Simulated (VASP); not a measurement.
Input of a VASP 6.6.1 run:

Contents of INCAR:

```
SYSTEM = GaBi
PREC = Accurate
ENCUT = 520
EDIFF = 1E-7
ISMEAR = -1
SIGMA = 0.05
LREAL = .FALSE.
LASPH = .TRUE.
NELM = 60
ALGO = Fast
ISIF = 2
LWAVE = .FALSE.
LCHARG = .TRUE.
LDIPOL = .TRUE.
IDIPOL = 3
DIPOL = 0.5 0.5 0.500
GGA = PE
LELF = .TRUE.
LVHAR = .TRUE.
LVACPOTAV = .TRUE.
```

KPOINTS

```
regular mesh
0
G
  5 5 1
  0 0 0
```

POSCAR

```
GaBi
1.0
    4.5009669468      0.0000000000      0.0000000000
   -2.2504834734      3.8979517175      0.0000000000
    0.0000000000      0.0000000000     23.2688042766
Bi Ga
3 3
Direct
    0.3333333333      0.6666666667      0.3223199573
    0.6666666667      0.3333333333      0.4802577730
    0.0000000000      0.0000000000      0.6381955888
    0.6666666667      0.3333333333      0.3618044112
    0.0000000000      0.0000000000      0.5197422270
    0.3333333333      0.6666666667      0.6776800427
```

Potentials or basis: VASP PAW PBE potentials, release 64 (Bi_d, Ga_d).

The run is started by

```sh
$ cat potpaw_PBE.64/Bi_d/POTCAR potpaw_PBE.64/Ga_d/POTCAR > POTCAR
$ mpirun -np 1 vasp_std > vasp.out
```

(1) Estimate the work function of the upper face.

(2) Predict the work function of the lower face.

(3) Predict the largest force.

(4) What does it give for the band gap on the k mesh?

Answers

(1) 3.62 eV.

(2) 4.67 eV.

(3) 0.747 eV/Å.

(4) none (metal or under the smearing width).

Caveat: spin-orbit coupling is left out, which moves the levels of the heavy elements.

The VASP run behind this took 6.7 min of wall time on one MPI rank of AMD EPYC 7R13 (Zen 3). The host was shared, so the time is rough.
